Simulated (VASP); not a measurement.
# Cs in VASP: further runs

Runs on Cs. Level: PBEsol. Tasks: single point.

Everything below comes from runs of VASP 6.6.1. Logs are shortened: lines on timing, memory, paths and dates and some standing lists are left out, and cuts for length are marked.

## Step 1: The cell of the first run

The cell holds a wire or tube with vacuum around it, 2 atoms: a = 13.200 Å, b = 9.300 Å, c = 4.966 Å, α = 90.00°, β = 90.00°, γ = 90.00°.

## Step 2: Single point, PBEsol, collinear spin

Contents of INCAR:

```
SYSTEM = Cs
  ALGO = Fast
  EDIFF = 1E-6
  ENCUT = 520
  GGA = PS
  ISIF = 2
  ISMEAR = 0
  ISPIN = 2
  LASPH = .TRUE.
  LCHARG = .TRUE.
  LELF = .TRUE.
  LORBIT = 11
  LREAL = .FALSE.
  LVHAR = .TRUE.
  LWAVE = .FALSE.
  MAGMOM = 0.5 0.5
  NBANDS = 20
  NELM = 150
  PREC = Accurate
  SIGMA = 0.05
```

Contents of KPOINTS:

```
k-points
0
G
  1 1 13
  0 0 0
```

Contents of POSCAR:

```
Cs
1.0
   13.2000000000      0.0000000000      0.0000000000
    0.0000000000      9.3000000000      0.0000000000
    0.0000000000      0.0000000000      4.9656707441
Cs
2
Direct
    0.3402978963      0.5000000000      0.0000000000
    0.6597021037      0.5000000000      0.5000000000
```

Potentials or basis: VASP PAW PBE potentials, release 64 (Cs_sv).

The run is started by

```bash
$ cat potpaw_PBE.64/Cs_sv/POTCAR > POTCAR
$ mpirun -np 1 vasp_std > vasp.out
```

OUTCAR:

```text
SYSTEM = Cs
   EDIFF = 1E-6
   ENCUT = 520
   GGA = PS
   ISIF = 2
   ISMEAR = 0
   ISPIN = 2
   LASPH = .TRUE.
   LORBIT = 11
   LREAL = .FALSE.
   NELM = 150
   PREC = Accurate

 ion  position               nearest neighbor table
   1  0.340  0.500  0.000-
   2  0.660  0.500  0.500-

  LATTYP: Found a simple orthorhombic cell.
 ALAT       =     4.9656707441
 B/A-ratio  =     1.8728587696
 C/A-ratio  =     2.6582511568

  Lattice vectors:

 A1 = (   0.0000000000,   0.0000000000,  -4.9656707441)
 A2 = (   0.0000000000,   9.3000000000,   0.0000000000)
 A3 = (  13.2000000000,   0.0000000000,   0.0000000000)

Analysis of symmetry for initial positions (statically):
=====================================================================
 Subroutine PRICEL returns:
 Original cell was already a primitive cell.

 Routine SETGRP: Setting up the symmetry group for a
 simple orthorhombic supercell.

 Subroutine GETGRP returns: Found  8 space group operations
 (whereof  4 operations were pure point group operations)
 out of a pool of  8 trial point group operations.

The static configuration has the point symmetry C_2v.
 The point group associated with its full space group is D_2h.

Analysis of symmetry for dynamics (positions and initial velocities):
=====================================================================
 Subroutine PRICEL returns:
 Original cell was already a primitive cell.

 Routine SETGRP: Setting up the symmetry group for a
 simple orthorhombic supercell.

 Subroutine GETGRP returns: Found  8 space group operations
 (whereof  4 operations were pure point group operations)
 out of a pool of  8 trial point group operations.

The dynamic configuration has the point symmetry C_2v.
 The point group associated with its full space group is D_2h.

Analysis of structural, dynamic, and magnetic symmetry:
=====================================================================
 Subroutine PRICEL returns:
 Original cell was already a primitive cell.

 Routine SETGRP: Setting up the symmetry group for a
 simple orthorhombic supercell.

 Subroutine GETGRP returns: Found  8 space group operations
 (whereof  4 operations were pure point group operations)
 out of a pool of  8 trial point group operations.

The overall configuration has the point symmetry C_2v.
 The point group associated with its full space group is D_2h.

 Subroutine INISYM returns: Found  8 space group operations
 (whereof  4 operations are pure point group operations),
 and found     1 'primitive' translations

----------------------------------------------------------------------------------------

                                     Primitive cell

  volume of cell :     609.5857

  direct lattice vectors                    reciprocal lattice vectors
    13.200000000  0.000000000  0.000000000     0.075757576  0.000000000  0.000000000
     0.000000000  9.300000000  0.000000000     0.000000000  0.107526882  0.000000000
     0.000000000  0.000000000  4.965670744     0.000000000  0.000000000  0.201382663

  length of vectors
    13.200000000  9.300000000  4.965670744     0.075757576  0.107526882  0.201382663

  position of ions in fractional coordinates (direct lattice)
     0.340297896  0.500000000  0.000000000
     0.659702104  0.500000000  0.500000000

  ion indices of the primitive-cell ions
   primitive index   ion index
                 1           1
                 2           2

----------------------------------------------------------------------------------------

 KPOINTS: k-points

Automatic generation of k-mesh.
 Grid dimensions read from file:
 generate k-points for:    1    1   13

 Generating k-lattice:

  Cartesian coordinates                     Fractional coordinates (reciprocal lattice)
     0.075757576  0.000000000  0.000000000     1.000000000  0.000000000  0.000000000
     0.000000000  0.107526882  0.000000000     0.000000000  1.000000000  0.000000000
     0.000000000  0.000000000  0.015490974     0.000000000  0.000000000  0.076923077

  Length of vectors
     0.075757576  0.107526882  0.015490974

  Shift w.r.t. Gamma in fractional coordinates (k-lattice)
     0.000000000  0.000000000  0.000000000

 Subroutine IBZKPT returns following result:
 ===========================================

 Found      7 irreducible k-points:

 Following reciprocal coordinates:
            Coordinates               Weight
  0.000000  0.000000  0.000000      1.000000
  0.000000  0.000000  0.076923      2.000000
  0.000000  0.000000  0.153846      2.000000
  0.000000  0.000000  0.230769      2.000000
  0.000000  0.000000  0.307692      2.000000
  0.000000  0.000000  0.384615      2.000000
  0.000000  0.000000  0.461538      2.000000
   k-points           NKPTS =      7   k-points in BZ     NKDIM =      7   number of bands    NBANDS=     20
   number of dos      NEDOS =    301   number of ions     NIONS =      2
   total plane-waves  NPLWV = 274400
   dimension x,y,z NGX =    98 NGY =   70 NGZ =   40
   dimension x,y,z NGXF=   196 NGYF=  140 NGZF=   80
   ions per type =               2
   NGX,Y,Z   is equivalent  to a cutoff of  12.34, 12.51, 13.39 a.u.
   NGXF,Y,Z  is equivalent  to a cutoff of  24.69, 25.03, 26.78 a.u.
 SYSTEM =  Cs
   PREC   = accura    normal or accurate (medium, high low for compatibility)
   ISTART =      0    job   : 0-new  1-cont  2-samecut
   ICHARG =      2    charge: 1-file 2-atom 10-const
   ISPIN  =      2    spin polarized calculation?
   LNONCOLLINEAR =      F non collinear calculations
   LSORBIT =      F    spin-orbit coupling
   LASPH  =      T    aspherical Exc in radial PAW
   ENCUT  =  520.0 eV  38.22 Ry    6.18 a.u.  24.54 17.29  9.23*2*pi/ulx,y,z
   NELM   =    150;   NELMIN=  2; NELMDL= -5     # of ELM steps
   EDIFF  = 0.1E-05   stopping-criterion for ELM
   LREAL  =      F    real-space projection
   EDIFFG = 0.1E-04   stopping-criterion for IOM
   NSW    =      0    number of steps for IOM
   IBRION =     -1    ionic relax: 0-MD 1-quasi-New 2-CG
   NFREE  =      0    steps in history (QN), initial steepest desc. (CG)
   ISIF   =      2    stress and relaxation
   ISYM   =      2    0-nonsym 1-usesym 2-fastsym
   POTIM  = 0.5000    time-step for ionic-motion
   TEBEG  =    0.0;   TEEND  =   0.0 temperature during run
   PSTRESS=    0.0 pullay stress
   NELECT =      18.0000    total number of electrons
   NUPDOWN=      -1.0000    fix difference up-down
   EMIN   =  10.00;   EMAX   =-10.00  energy-range for DOS
   EFERMI =   0.00;   METHOD = LEGACY
   ISMEAR =     0;   SIGMA  =   0.05  broadening in eV -4-tet -1-fermi 0-gaus
   EFERMI_NEDOS =   21; number of points for ismear=-14 and -15
   IALGO  =     68    algorithm
   IMIX   =      4    mixing-type and parameters
     AMIX     =   0.40;   BMIX     =  1.00
     AMIX_MAG =   1.60;   BMIX_MAG =  1.00
  volume/ion in A,a.u.               =     304.79      2056.84
  Fermi-wavevector in a.u.,A,eV,Ry     =   0.506004  0.956209  3.483638  0.256040
  Thomas-Fermi vector in A             =   1.516809
   LORBIT       =     11    0 simple, 1 ext, 2 COOP (PROOUT), +10 PAW based schemes
   GGA     = PS    functional components
   LHFCALC =     F    Hartree Fock is set to
   AEXX    =    0.0000 exact exchange contribution
   IVDW    =     0    specifies the selected vdW correction
   LEPSILON=     F    determine dielectric tensor
   LRPA    =     F    only Hartree local field effects (RPA)
 spin polarized calculation
 RMM-DIIS sequential band-by-band and
 Gauss-broadening in eV      SIGMA  =   0.05
  energy-cutoff  :      520.00
  volume of cell :      609.59
 maximum number of plane-waves:     16429
 NGX is ok and might be reduce to    98
   NGX = 49   NGY = 35   NGZ = 19

 number of electron      17.9999997 magnetization       0.0964869

 Free energy of the ion-electron system (eV)
  ---------------------------------------------------
  ext. energy  EPLUGINS =         0.00000000
  ---------------------------------------------------
  free energy    TOTEN  =        -1.28223661 eV

  energy without entropy =       -1.27679963  energy(sigma->0) =       -1.27951812

 E-fermi :  -0.9959     XC(G=0):  -3.0531

 val. band max:       -1.0056731730   @ k =   0.0000   0.0000   0.3846
 cond. band min:      -0.9670373879   @ k =   0.0000   0.0000   0.1538
 fundamental gap:      0.0386357851
 Fermi energy:        -0.9959423506

 spin component 1

 k-point     1 :       0.0000    0.0000    0.0000
  band No.  band energies     occupation
      1     -25.2922      1.00000
      2     -25.2834      1.00000
      3     -12.1643      1.00000
      4     -12.1009      1.00000
      5     -12.0795      1.00000
      6     -12.0218      1.00000
[... 12 lines left out ...]
     19       1.7345      0.00000
     20       1.7686      0.00000
[... 116 lines left out ...]
 k-point     7 :       0.0000    0.0000    0.4615
  band No.  band energies     occupation
      1     -25.2810      1.00000
      2     -25.2800      1.00000
      3     -12.1568      1.00000
      4     -12.1551      1.00000
      5     -12.0730      1.00000
      6     -12.0704      1.00000
[... 12 lines left out ...]
     19       1.4300      0.00000
     20       1.6727      0.00000
 Fermi energy:        -0.9959423506

 spin component 2

 k-point     1 :       0.0000    0.0000    0.0000
  band No.  band energies     occupation
      1     -25.2892      1.00000
      2     -25.2804      1.00000
      3     -12.1574      1.00000
      4     -12.0977      1.00000
      5     -12.0765      1.00000
      6     -12.0168      1.00000
[... 12 lines left out ...]
     19       1.7566      0.00000
     20       1.8032      0.00000
[... 116 lines left out ...]
 k-point     7 :       0.0000    0.0000    0.4615
  band No.  band energies     occupation
      1     -25.2780      1.00000
      2     -25.2770      1.00000
      3     -12.1505      1.00000
      4     -12.1489      1.00000
      5     -12.0700      1.00000
      6     -12.0675      1.00000
[... 12 lines left out ...]
     19       1.4478      0.00000
     20       1.6879      0.00000

------------------------ aborting loop because EDIFF is reached ----------------------------------------

  FORCE on cell =-STRESS in cart. coord.  units (eV):
  Direction    XX          YY          ZZ          XY          YZ          ZX
  --------------------------------------------------------------------------------------
  -------------------------------------------------------------------------------------
  Total        0.3752901     -0.7793884      0.3860897      0.0000000      0.0000000      0.0000000
  in kB        0.9863769     -2.0484705      1.0147616      0.0000000      0.0000000      0.0000000
  external PRESSURE =      -0.0157773 kB  Pullay stress =       0.0000000 kB

 VOLUME and BASIS-vectors are now :
 -----------------------------------------------------------------------------
  energy-cutoff  :      520.00
  volume of cell :      609.59
      direct lattice vectors                 reciprocal lattice vectors
    13.200000000  0.000000000  0.000000000     0.075757576  0.000000000  0.000000000
     0.000000000  9.300000000  0.000000000     0.000000000  0.107526882  0.000000000
     0.000000000  0.000000000  4.965670744     0.000000000  0.000000000  0.201382663

 POSITION                                       TOTAL-FORCE (eV/Angst)
 -----------------------------------------------------------------------------------
      4.49193      4.65000      0.00000        -0.104270      0.000000      0.000000
      8.70807      4.65000      2.48284         0.104270      0.000000      0.000000
 -----------------------------------------------------------------------------------
    total drift:                                0.000000      0.000000      0.000000

  FREE ENERGIE OF THE ION-ELECTRON SYSTEM (eV)
  ---------------------------------------------------
  free  energy   TOTEN  =        -1.2822366128 eV

  energy  without entropy=       -1.2767996288  energy(sigma->0) =       -1.27951812

 total charge

# of ion       s       p       d       tot
------------------------------------------
    1        1.871   4.665   0.009   6.545
    2        1.871   4.665   0.009   6.545
--------------------------------------------------
tot          3.741   9.330   0.018  13.089

 magnetization (x)

# of ion       s       p       d       tot
------------------------------------------
    1        0.001   0.001   0.001   0.003
    2        0.001   0.001   0.001   0.003
--------------------------------------------------
tot          0.003   0.001   0.002   0.006
```

It took 12 min on 1 thread of Intel Xeon 8259CL, shared host; peak memory 0.82 GiB.

What came out:

```yaml
Free_energy: -1.2822 eV
Largest_force: 0.104 eV/Å
Net_moment: 0.10 μB per cell
Valence_electrons_inside_the_program's_atomic_spheres: Cs 6.54
```

Forces on the atoms (eV/Å):
```
Cs  -0.104  0.000  0.000
Cs   0.104  0.000  0.000
```

Caveat: a moment this small can come from the mesh or the smearing; the PAW data sets were made with another functional, which shifts forces and pressure a little; spin-orbit coupling is left out, which moves the levels of the heavy elements.

## Step 3: Single point, PBEsol, collinear spin

This run uses another cell than the first one.

Contents of INCAR:

```
SYSTEM = Cs
PREC = Accurate
ENCUT = 520
EDIFF = 1E-6
ISMEAR = 0
SIGMA = 0.05
LREAL = .False.
LASPH = .True.
NELM = 150
ALGO = Fast
ISIF = 2
LWAVE = .False.
LCHARG = .False.
ISPIN = 2
MAGMOM = 0.5 0.5
LORBIT = 11
GGA = PS
NBANDS = 20
```

Contents of KPOINTS:

```
Automatic mesh
0
Gamma
  1 1 13
  0 0 0
```

Contents of POSCAR:

```
Cs
1.0
   13.2000000000      0.0000000000      0.0000000000
    0.0000000000      9.3000000000      0.0000000000
    0.0000000000      0.0000000000      5.0417714346
Cs
2
Direct
    0.3211375831      0.5000000000      0.0000000000
    0.6788624169      0.5000000000      0.5000000000
```

Potentials or basis: VASP PAW PBE potentials, release 64 (Cs_sv).

The run is started by

```bash
$ cat potpaw_PBE.64/Cs_sv/POTCAR > POTCAR
$ mpirun -np 1 vasp_std > vasp.out
```

Run time: 11 min. Hardware: 1 thread of Intel Xeon 8259CL, shared host; peak memory 0.82 GiB.

Results (log left out):

```
Free energy                                           : -1.3072 eV
Net moment                                            : 0.10 μB per cell
Valence electrons inside the program's atomic spheres : Cs 6.54
```

Forces in eV/Å, atoms in the order of the input:
```
Cs   0.002  0.000  0.000
Cs  -0.002  0.000  0.000
```

Levels at points of the mesh, in eV from the Fermi level:
Spin up:
```tsv
k point	band 6	band 7	band 8	band 9	band 10	band 11	band 12	band 13
(0.00, 0.00, 0.00)	-11.07	-10.99	-10.98	-1.05	-0.24	0.61	0.97	1.08
```
Spin down:
| k point | band 7 | band 8 | band 9 | band 10 | band 11 | band 12 |
| --- | --- | --- | --- | --- | --- | --- |
| (0.00, 0.00, 0.00) | -10.98 | -10.97 | -1.02 | -0.18 | 0.63 | 0.99 |

Caveat: a moment this small can come from the mesh or the smearing; the PAW data sets were made with another functional, which shifts forces and pressure a little; spin-orbit coupling is left out, which moves the levels of the heavy elements.
